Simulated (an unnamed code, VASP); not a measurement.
# NdI2: VASP beside the unnamed code

Aim: how closely do two programs agree when they are given the same cell, functional and k mesh? The structure shown is the end of the VASP relaxation below.

Program: the unnamed code. Level of theory: plane waves, with VASP 6.6.1 beside it; single point at LDA, DFT+U. Results are calculated unless marked as measured.

In doubt: a part-filled 4f shell, where there is one, can sit in one of many states, so energies may not be the lowest and differences between runs may mislead; derivatives with an open 4f shell can jump between states, which bears on forces and vibrations.

**1. Set-up**

The cell holds 3 atoms: 2 I and 1 Nd. Cell: a = 3.885 Å, b = 3.885 Å, c = 18.777 Å, α = 90.0°, β = 90.0°, γ = 90.0°. It derives from NdI2. As first built, before any earlier steps moved the atoms: kind sheets cut from a layered crystal; sheets 1. Vacuum lies along c.

**2. VASP: relaxation, LDA, DFT+U**

This run makes the geometry at which the two programs are then compared.

Lines of VASP's logs that name or quote its potential files are left out.

INCAR reads:

```
SYSTEM = NdI2
PREC = Normal
ENCUT = 340
EDIFF = 1E-05
NELM = 120
ISMEAR = 0
SIGMA = 0.05
LREAL = .FALSE.
ALGO = Fast
GGA = CA
NBANDS = 23
ISPIN = 2
MAGMOM = 0 0 3
LDAU = .TRUE.
LDAUTYPE = 2
LDAUL = -1 3
LDAUU = 0 6
LDAUJ = 0 0
LDAUPRINT = 1
LASPH = .TRUE.
LMAXMIX = 6
AMIX = 0.2
BMIX = 1E-04
AMIX_MAG = 0.8
BMIX_MAG = 1E-04
LORBIT = 11
LWAVE = .FALSE.
LCHARG = .FALSE.
KPAR = 2
IBRION = 2
NSW = 40
ISIF = 2
EDIFFG = -0.03
POTIM = 0.4
MAXMIX = 40
IDIPOL = 3
LDIPOL = .TRUE.
DIPOL = 0.5 0.5 0.5
```

POSCAR reads:

```
NdI2
1.0
    3.8846799520      0.0000000000      0.0000000000
    0.0000000000      3.8846799520      0.0000000000
    0.0000000000      0.0000000000     18.7766212159
I Nd
2 1
Direct
    0.0000000000      0.0000000000      0.6005671140
    0.0000000000      0.0000000000      0.3994328860
    0.5000000000      0.5000000000      0.5000000000
```

KPOINTS reads:

```
Automatic mesh
0
Gamma
6 6 1
0 0 0
```

PAW data sets: I and Nd (PBE family, release 64).

Command:

```
mpirun -np 2 vasp_std
```

Numbers of over 12 decimals in the logs are rounded to 6 here.

What it wrote:

```text
[banner, memory and clock lines left out]
running    2 mpi-ranks, on    1 nodes
 distrk:  each k-point on    1 cores,    2 groups
 distr:  one band on    1 cores,    1 groups

 POSCAR found type information on POSCAR I Nd
 POSCAR found :  2 types and       3 ions
|                                                                             |
|               ----> ADVICE to this user running VASP <----                  |
|                                                                             |
|     You enforced a specific xc type in the INCAR file but a different       |
|     [... a line on the potential file left out ...]
|     I HOPE YOU KNOW WHAT YOU ARE DOING!                                     |
|                                                                             |

 LDA part: xc-table for (Slater(with rela. corr.)+CA(PZ))
 , standard interpolation
 POSCAR, INCAR and KPOINTS ok, starting setup
 FFT: planning ... GRIDC
 FFT: planning ... GRID_SOFT
 FFT: planning ... GRID
 WAVECAR not read
 entering main loop
       N       E                     dE             d eps       ncg     rms          rms(c)
DAV:   1     0.286024316061E+03    0.28602E+03   -0.74731E+03  1000   0.831E+02
DAV:   2     0.465798393817E+02   -0.23944E+03   -0.22280E+03  1349   0.249E+02
DAV:   3    -0.563709781097E+01   -0.52217E+02   -0.50338E+02  1624   0.141E+02
DAV:   4    -0.850810143501E+01   -0.28710E+01   -0.27872E+01  1667   0.299E+01
DAV:   5    -0.869473991715E+01   -0.18664E+00   -0.18535E+00  1357   0.590E+00    0.292E+01
RMM:   6    -0.124711735749E+02   -0.37764E+01   -0.88132E+00  1125   0.457E+01    0.486E+01
RMM:   7    -0.110734499931E+02    0.13977E+01   -0.25427E+00  1202   0.141E+01    0.352E+01
RMM:   8    -0.113541450345E+02   -0.28070E+00   -0.10895E+00  1268   0.379E+00    0.347E+01
RMM:   9    -0.121988425647E+02   -0.84470E+00   -0.31592E+00  1263   0.212E+01    0.153E+01
RMM:  10    -0.125294753984E+02   -0.33063E+00   -0.64910E-01  1252   0.944E+00    0.128E+01
RMM:  11    -0.125126652980E+02    0.16810E-01   -0.11588E-01  1398   0.195E+00    0.123E+01
RMM:  12    -0.125066560834E+02    0.60092E-02   -0.34321E-02  1443   0.945E-01    0.123E+01
RMM:  13    -0.124304217550E+02    0.76234E-01   -0.10490E-01  1245   0.340E+00    0.109E+01
RMM:  14    -0.127210542721E+02   -0.29063E+00   -0.12419E+00  1437   0.932E+00    0.117E+01
[...]
RMM:  34    -0.131882515549E+02   -0.25846E-02   -0.67513E-03  1425   0.994E-01    0.498E+00
RMM:  35    -0.131887059273E+02   -0.45437E-03   -0.34320E-03  1330   0.531E-01    0.430E+00
RMM:  36    -0.131888618006E+02   -0.15587E-03   -0.33182E-03  1362   0.578E-01    0.305E+00
RMM:  37    -0.131897040659E+02   -0.84227E-03   -0.35207E-03  1363   0.730E-01    0.180E+00
RMM:  38    -0.131903630974E+02   -0.65903E-03   -0.28564E-03  1345   0.523E-01    0.116E+00
RMM:  39    -0.131909298809E+02   -0.56678E-03   -0.27788E-03  1309   0.560E-01    0.435E-01
RMM:  40    -0.131913618568E+02   -0.43198E-03   -0.20525E-03  1030   0.267E-01    0.289E-01
RMM:  41    -0.131916853152E+02   -0.32346E-03   -0.87103E-04  1067   0.273E-01    0.411E-01
[...]
RMM:  76    -0.131921915187E+02    0.59124E-04    0.25012E-04   596   0.106E-01    0.202E-02
RMM:  77    -0.131921445600E+02    0.46959E-04    0.11689E-04   589   0.107E-01    0.223E-02
RMM:  78    -0.131920900386E+02    0.54521E-04    0.18842E-04   559   0.106E-01    0.233E-02
RMM:  79    -0.131920466810E+02    0.43358E-04    0.67648E-05   572   0.109E-01    0.236E-02
RMM:  80    -0.131920071626E+02    0.39518E-04    0.25724E-05   563   0.109E-01    0.227E-02
RMM:  81    -0.131919850411E+02    0.22121E-04   -0.15082E-04   564   0.111E-01    0.236E-02
RMM:  82    -0.131919595424E+02    0.25499E-04   -0.11777E-04   608   0.110E-01    0.236E-02
RMM:  83    -0.131919552993E+02    0.42431E-05   -0.32617E-04   552   0.106E-01    0.233E-02
RMM:  84    -0.131918970215E+02    0.58278E-04    0.21451E-04   547   0.107E-01    0.233E-02
RMM:  85    -0.131918952768E+02    0.17448E-05   -0.37823E-04   551   0.109E-01    0.234E-02
RMM:  86    -0.131918340641E+02    0.61213E-04    0.25638E-04   543   0.107E-01    0.234E-02
RMM:  87    -0.131917979384E+02    0.36126E-04   -0.49516E-05   547   0.107E-01    0.236E-02
RMM:  88    -0.131917367962E+02    0.61142E-04    0.20297E-04   556   0.108E-01    0.245E-02
RMM:  89    -0.131917040946E+02    0.32702E-04   -0.95642E-05   554   0.110E-01    0.254E-02
[...]
RMM: 113    -0.131898428807E+02    0.14700E-03    0.79977E-04   518   0.129E-01    0.163E-02
RMM: 114    -0.131898351528E+02    0.77278E-05   -0.61558E-04   573   0.124E-01    0.158E-02
RMM: 115    -0.131896821163E+02    0.15304E-03    0.84265E-04   557   0.127E-01    0.153E-02
RMM: 116    -0.131896669014E+02    0.15215E-04   -0.56461E-04   596   0.127E-01    0.152E-02
RMM: 117    -0.131895213940E+02    0.14551E-03    0.74427E-04   642   0.128E-01    0.145E-02
RMM: 118    -0.131894798239E+02    0.41570E-04   -0.32433E-04   585   0.128E-01    0.158E-02
RMM: 119    -0.131893114282E+02    0.16840E-03    0.94208E-04   570   0.127E-01    0.153E-02
RMM: 120    -0.131892609806E+02    0.50448E-04   -0.26530E-04   580   0.127E-01
|                                                                             |
|           W    W    AA    RRRRR   N    N  II  N    N   GGGG   !!!           |
|           W    W   A  A   R    R  NN   N  II  NN   N  G    G  !!!           |
|           W    W  A    A  R    R  N N  N  II  N N  N  G       !!!           |
|           W WW W  AAAAAA  RRRRR   N  N N  II  N  N N  G  GGG   !            |
|           WW  WW  A    A  R   R   N   NN  II  N   NN  G    G                |
|           W    W  A    A  R    R  N    N  II  N    N   GGGG   !!!           |
|                                                                             |
|     The electronic self-consistency was not achieved in the given           |
|     number of steps (NELM). The forces and other quantities evaluated       |
|     might not be reliable so examine the results carefully. If you find     |
|     spurious results, we suggest increasing NELM, if you were close to      |
|     convergence or switching to a different ALGO or adjusting the           |
|     density mixing parameters otherwise.                                    |
|                                                                             |

   1 F= -.13189261E+02 E0= -.13185790E+02  d E =-.131893E+02  mag=     3.6091
[...]
2 F= -.13205584E+02 E0= -.13202274E+02  d E =-.163225E-01  mag=     3.6089
[...]
3 F= -.13225490E+02 E0= -.13222766E+02  d E =-.362293E-01  mag=     3.6081
 curvature:  -2.45 expect dE=-0.108E-02 dE for cont linesearch -0.108E-02
 ZBRENT: extrapolating
 opt :   4.8884  next Energy=   -13.226539 (dE=-0.373E-01)
 bond charge predicted
       N       E                     dE             d eps       ncg     rms          rms(c)
DAV:   1    -0.132252568057E+02    0.22616E-03   -0.30522E-01  1109   0.189E+00    0.511E-01
RMM:   2    -0.132265035571E+02   -0.12468E-02   -0.14966E-02  1159   0.109E+00    0.548E-01
RMM:   3    -0.132268780146E+02   -0.37446E-03   -0.36387E-03  1168   0.428E-01    0.562E-01
RMM:   4    -0.132269708027E+02   -0.92788E-04   -0.80168E-04  1156   0.233E-01    0.555E-01
RMM:   5    -0.132270120981E+02   -0.41295E-04   -0.32877E-04  1084   0.153E-01    0.587E-01
RMM:   6    -0.132270215226E+02   -0.94245E-05   -0.12291E-04   913   0.143E-01    0.591E-01
RMM:   7    -0.132269984416E+02    0.23081E-04   -0.15376E-04   878   0.132E-01    0.591E-01
RMM:   8    -0.132270774360E+02   -0.78994E-04   -0.30615E-04  1137   0.178E-01    0.443E-01
RMM:   9    -0.132270784570E+02   -0.10209E-05   -0.10525E-04   884   0.112E-01    0.475E-01
RMM:  10    -0.132270970662E+02   -0.18609E-04   -0.34825E-05   867   0.150E-01    0.447E-01
RMM:  11    -0.132270877711E+02    0.92951E-05   -0.49406E-05   790   0.963E-02
   4 F= -.13227088E+02 E0= -.13224459E+02  d E =-.378268E-01  mag=     3.6064
 curvature:  -2.37 expect dE=-0.254E-07 dE for cont linesearch -0.254E-07
 trial: gam= 0.00000 g(F)=  0.107E-07 g(S)=  0.000E+00 ort =-0.116E-04 (trialstep = 0.178E+01)
 search vector abs. value=  0.108E-07
 reached required accuracy - stopping structural energy minimisation
```

From OUTCAR (step 2):

```text
ion  position               nearest neighbor table
   1  0.000  0.000  0.601-   3 3.33   3 3.33   3 3.33   3 3.33
   2  0.000  0.000  0.399-   3 3.33   3 3.33   3 3.33   3 3.33
   3  0.500  0.500  0.500-   1 3.33   2 3.33   1 3.33   2 3.33   1 3.33   2 3.33   1 3.33   2 3.33

  LATTYP: Found a simple tetragonal cell.
 ALAT       =     3.8846799520
 C/A-ratio  =     4.8335053204

 Subroutine GETGRP returns: Found 16 space group operations
 (whereof 16 operations were pure point group operations)

The static configuration has the point symmetry D_4h.

 Found     10 irreducible k-points:

   k-points           NKPTS =     10   k-points in BZ     NKDIM =     10   number of bands    NBANDS=     23

   dimension x,y,z NGX =    18 NGY =   18 NGZ =   90
   dimension x,y,z NGXF=    36 NGYF=   36 NGZF=  180

   ENCUT  =  340.0 eV  24.99 Ry    5.00 a.u.   5.84  5.84 28.23*2*pi/ulx,y,z

   NELECT =      28.0000    total number of electrons

 k-points in reciprocal lattice and weights: Automatic mesh
   0.00000000  0.00000000  0.00000000       0.028
   0.16666667  0.00000000  0.00000000       0.111
   0.33333333  0.00000000  0.00000000       0.111
   0.50000000  0.00000000  0.00000000       0.056
   0.16666667  0.16666667  0.00000000       0.111
   0.33333333  0.16666667  0.00000000       0.222
   0.50000000  0.16666667  0.00000000       0.111
   0.33333333  0.33333333  0.00000000       0.111
   0.50000000  0.33333333  0.00000000       0.111
   0.50000000  0.50000000  0.00000000       0.028

atom =   3  type =  2  l = 3

 onsite density matrix

spin component  1

  0.3234 -0.0000  0.3981  0.0000  0.0000 -0.0000 -0.0000
 -0.0000  0.0194 -0.0000  0.0000  0.0000  0.0000 -0.0000
  0.3981 -0.0000  0.7295  0.0000 -0.0000 -0.0000 -0.0000
  0.0000  0.0000  0.0000  0.0047 -0.0000  0.0000 -0.0000
  0.0000  0.0000 -0.0000 -0.0000  0.7295  0.0000 -0.3981
 -0.0000  0.0000 -0.0000  0.0000  0.0000  0.9760 -0.0000
 -0.0000 -0.0000 -0.0000 -0.0000 -0.3981 -0.0000  0.3234

spin component  2

  0.0026  0.0000  0.0004  0.0000  0.0000 -0.0000 -0.0000
  0.0000  0.0104 -0.0000  0.0000 -0.0000  0.0000 -0.0000
  0.0004 -0.0000  0.0003  0.0000 -0.0000 -0.0000  0.0000
  0.0000  0.0000  0.0000  0.0029  0.0000 -0.0000 -0.0000
  0.0000 -0.0000 -0.0000  0.0000  0.0003  0.0000 -0.0004
 -0.0000  0.0000 -0.0000 -0.0000  0.0000  0.0009 -0.0000
 -0.0000 -0.0000  0.0000 -0.0000 -0.0004 -0.0000  0.0026

 occupancies and eigenvectors

  o =  0.0003  v =  0.0000  0.0000  0.0000  0.0000  0.0000  0.0000  0.0000 -0.0001  0.0000  0.0003 -0.0000  0.9876 -0.0000  0.1572      0.0000  0.0000  0.0000  0.0000  0.0000  0.0000  0.0000  0.0000  0.0000  0.0000  0.0000  0.0000  0.0000  0.0000
  o =  0.0003  v =  0.0000  0.0000  0.0000  0.0000  0.0000  0.0000  0.0000 -0.1572  0.0000  0.9876  0.0000 -0.0003  0.0000 -0.0001      0.0000  0.0000  0.0000  0.0000  0.0000  0.0000  0.0000  0.0000  0.0000  0.0000  0.0000  0.0000  0.0000  0.0000
  o =  0.0009  v =  0.0000  0.0000  0.0000  0.0000  0.0000  0.0000  0.0000  0.0000 -0.0000 -0.0000  0.0000  0.0000  1.0000  0.0000      0.0000  0.0000  0.0000  0.0000  0.0000  0.0000  0.0000  0.0000  0.0000  0.0000  0.0000  0.0000  0.0000  0.0000
  o =  0.0026  v =  0.0000  0.0000  0.0000  0.0000  0.0000  0.0000  0.0000 -0.0014  0.0000 -0.0002 -0.0000  0.1572  0.0000 -0.9876      0.0000  0.0000  0.0000  0.0000  0.0000  0.0000  0.0000  0.0000  0.0000  0.0000  0.0000  0.0000  0.0000  0.0000
  o =  0.0026  v =  0.0000  0.0000  0.0000  0.0000  0.0000  0.0000  0.0000 -0.9876 -0.0000 -0.1572  0.0000 -0.0002  0.0000  0.0014      0.0000  0.0000  0.0000  0.0000  0.0000  0.0000  0.0000  0.0000  0.0000  0.0000  0.0000  0.0000  0.0000  0.0000
  o =  0.0029  v =  0.0000  0.0000  0.0000  0.0000  0.0000  0.0000  0.0000 -0.0000 -0.0000 -0.0000 -1.0000 -0.0000  0.0000  0.0000      0.0000  0.0000  0.0000  0.0000  0.0000  0.0000  0.0000  0.0000  0.0000  0.0000  0.0000  0.0000  0.0000  0.0000
  o =  0.0047  v =  0.0000  0.0000  0.0000 -1.0000 -0.0000  0.0000 -0.0000  0.0000  0.0000  0.0000  0.0000  0.0000  0.0000  0.0000      0.0000  0.0000  0.0000  0.0000  0.0000  0.0000  0.0000  0.0000  0.0000  0.0000  0.0000  0.0000  0.0000  0.0000
  o =  0.0104  v =  0.0000  0.0000  0.0000  0.0000  0.0000  0.0000  0.0000  0.0000  1.0000 -0.0000 -0.0000  0.0000  0.0000  0.0000      0.0000  0.0000  0.0000  0.0000  0.0000  0.0000  0.0000  0.0000  0.0000  0.0000  0.0000  0.0000  0.0000  0.0000
  o =  0.0194  v =  0.0000  1.0000  0.0000  0.0000  0.0000 -0.0000  0.0000  0.0000  0.0000  0.0000  0.0000  0.0000  0.0000  0.0000      0.0000  0.0000  0.0000  0.0000  0.0000  0.0000  0.0000  0.0000  0.0000  0.0000  0.0000  0.0000  0.0000  0.0000
  o =  0.0796  v = -0.0006  0.0000  0.0003  0.0000 -0.5223  0.0000 -0.8527  0.0000  0.0000  0.0000  0.0000  0.0000  0.0000  0.0000      0.0000  0.0000  0.0000  0.0000  0.0000  0.0000  0.0000  0.0000  0.0000  0.0000  0.0000  0.0000  0.0000  0.0000
  o =  0.0796  v =  0.8527  0.0000 -0.5223  0.0000 -0.0003 -0.0000 -0.0006  0.0000  0.0000  0.0000  0.0000  0.0000  0.0000  0.0000      0.0000  0.0000  0.0000  0.0000  0.0000  0.0000  0.0000  0.0000  0.0000  0.0000  0.0000  0.0000  0.0000  0.0000
  o =  0.9733  v =  0.0009  0.0000  0.0015 -0.0000 -0.8527  0.0000  0.5223  0.0000  0.0000  0.0000  0.0000  0.0000  0.0000  0.0000      0.0000  0.0000  0.0000  0.0000  0.0000  0.0000  0.0000  0.0000  0.0000  0.0000  0.0000  0.0000  0.0000  0.0000
  o =  0.9733  v = -0.5223  0.0000 -0.8527 -0.0000 -0.0015 -0.0000  0.0009  0.0000  0.0000  0.0000  0.0000  0.0000  0.0000  0.0000      0.0000  0.0000  0.0000  0.0000  0.0000  0.0000  0.0000  0.0000  0.0000  0.0000  0.0000  0.0000  0.0000  0.0000
  o =  0.9760  v = -0.0000  0.0000 -0.0000  0.0000  0.0000  1.0000 -0.0000  0.0000  0.0000  0.0000  0.0000  0.0000  0.0000  0.0000      0.0000  0.0000  0.0000  0.0000  0.0000  0.0000  0.0000  0.0000  0.0000  0.0000  0.0000  0.0000  0.0000  0.0000

 dipolmoment           0.000000      0.000000      0.000000 electrons x Angstroem

 average (electrostatic) potential at core
       1 -97.2077       2 -97.2077       3 -63.3784

 E-fermi :  -0.3792

 spin component 1
 k-point     1 :       0.0000    0.0000    0.0000
  band No.  band energies     occupation
    ...
     12      -3.4715      1.00000
     13      -3.4715      1.00000
     14      -3.0619      1.00000
     15      -3.0619      1.00000
     16      -1.8569      1.00000
     17      -0.2767      0.00188
     18      -0.2767      0.00188
     19       0.2423      0.00000
     20       0.2445      0.00000
     21       0.6860      0.00000
    ...

 k-point     2 :       0.1667    0.0000    0.0000
  band No.  band energies     occupation
    ...
     12      -4.1035      1.00000
     13      -3.4194      1.00000
     14      -3.3190      1.00000
     15      -3.2100      1.00000
     16      -1.2224      1.00000
     17      -0.3150      0.03473
     18      -0.2528      0.00017
     19       0.2589      0.00000
     20       0.6390      0.00000
     21       0.6655      0.00000
    ...

 k-point     3 :       0.3333    0.0000    0.0000
  band No.  band energies     occupation
    ...
     13      -3.5104      1.00000
     14      -3.4837      1.00000
     15      -2.9622      1.00000
     16      -0.8299      1.00000
     17      -0.3832      0.54517
     18      -0.2018      0.00000
     19       0.3344      0.00000
     20       0.6008      0.00000
     21       1.3855      0.00000
     22       1.6929      0.00000
    ...

 k-point     4 :       0.5000    0.0000    0.0000
  band No.  band energies     occupation
    ...
     12      -4.8560      1.00000
     13      -3.6623      1.00000
     14      -3.5388      1.00000
     15      -2.7454      1.00000
     16      -1.0473      1.00000
     17      -0.3468      0.17968
     18      -0.1767      0.00000
     19       0.4600      0.00000
     20       0.5773      0.00000
     21       1.1393      0.00000
    ...

 k-point     5 :       0.1667    0.1667    0.0000
  band No.  band energies     occupation
    ...
     12      -4.1697      1.00000
     13      -3.9822      1.00000
     14      -3.8289      1.00000
     15      -3.3632      1.00000
     16      -0.5548      1.00000
     17      -0.3092      0.02389
     18      -0.1721      0.00000
     19       0.2705      0.00000
     20       0.3950      0.00000
     21       0.6555      0.00000
    ...

 k-point     6 :       0.3333    0.1667    0.0000
  band No.  band energies     occupation
    ...
     12      -4.8063      1.00000
     13      -4.0267      1.00000
     14      -3.8140      1.00000
     15      -3.3920      1.00000
     16      -0.4167      0.85548
     17      -0.3141      0.03276
     18      -0.1461      0.00000
     19       0.3155      0.00000
     20       0.6261      0.00000
     21       1.2995      0.00000
    ...

  Total       -2.0974494     -2.0974494     -0.6843247      0.0000000      0.0000000      0.0000000
  in kB      -11.8597117    -11.8597117     -3.8694113      0.0000000      0.0000000      0.0000000
  external PRESSURE =      -9.1962782 kB  Pullay stress =       0.0000000 kB

  energy-cutoff  :      340.00
  volume of cell :      283.35
      direct lattice vectors                 reciprocal lattice vectors
     3.884679952  0.000000000  0.000000000     0.257421464  0.000000000  0.000000000
     0.000000000  3.884679952  0.000000000     0.000000000  0.257421464  0.000000000
     0.000000000  0.000000000 18.776621216     0.000000000  0.000000000  0.053257718

 POSITION                                       TOTAL-FORCE (eV/Angst)
 -----------------------------------------------------------------------------------
      3.88468      0.00000     11.20037         0.000000     -0.000000      0.000373
      0.00000      0.00000      7.57625         0.000000      0.000000     -0.000373
      1.94234      1.94234      9.38831         0.000000      0.000000      0.000000
 -----------------------------------------------------------------------------------
    total drift:                               -0.000000      0.000000      0.000000

  FREE ENERGIE OF THE ION-ELECTRON SYSTEM (eV)
  ---------------------------------------------------
  free  energy   TOTEN  =       -13.2270877711 eV

  energy  without entropy=      -13.2218303937  energy(sigma->0) =      -13.22445908

 reached required accuracy - stopping structural energy minimisation

 vacuum level on the upper side and lower side of the slab         3.486         3.486

 total charge
# of ion       s       p       d       f       tot
--------------------------------------------------
    1        1.508   2.786   0.023   0.000   4.317
    2        1.508   2.786   0.023   0.000   4.317
    3        1.943   5.307   0.581   3.126  10.957
--------------------------------------------------
tot          4.959  10.880   0.626   3.126  19.591

 magnetization (x)
# of ion       s       p       d       f       tot
--------------------------------------------------
    1       -0.001  -0.021   0.005   0.000  -0.017
    2       -0.001  -0.021   0.005   0.000  -0.017
    3       -0.007  -0.097   0.179   3.086   3.161
--------------------------------------------------
tot         -0.009  -0.139   0.188   3.086   3.126

[... 6 further parts left out ...]
```

The cell holds one magnetic atom, so no antiferromagnetic order fits into it. DFT+U on an f shell has many metastable occupations, and no search among them was made. The PAW data sets were made with PBE, a small mismatch for LDA.

[end of part 1 of 2]

[Lines on the potential files, build, host, timing and source positions are cut from VASP's logs without a mark.]

[Logs are printed without paths, hosts, clocks, repeated set-up lines and the standing remarks that a program may print on its own settings, such as how far it seeks lower states.]

[Hosts, paths, dates, database ids (printed as entryN), source tags and the programs' standing remarks are cut or masked in the printed files.]
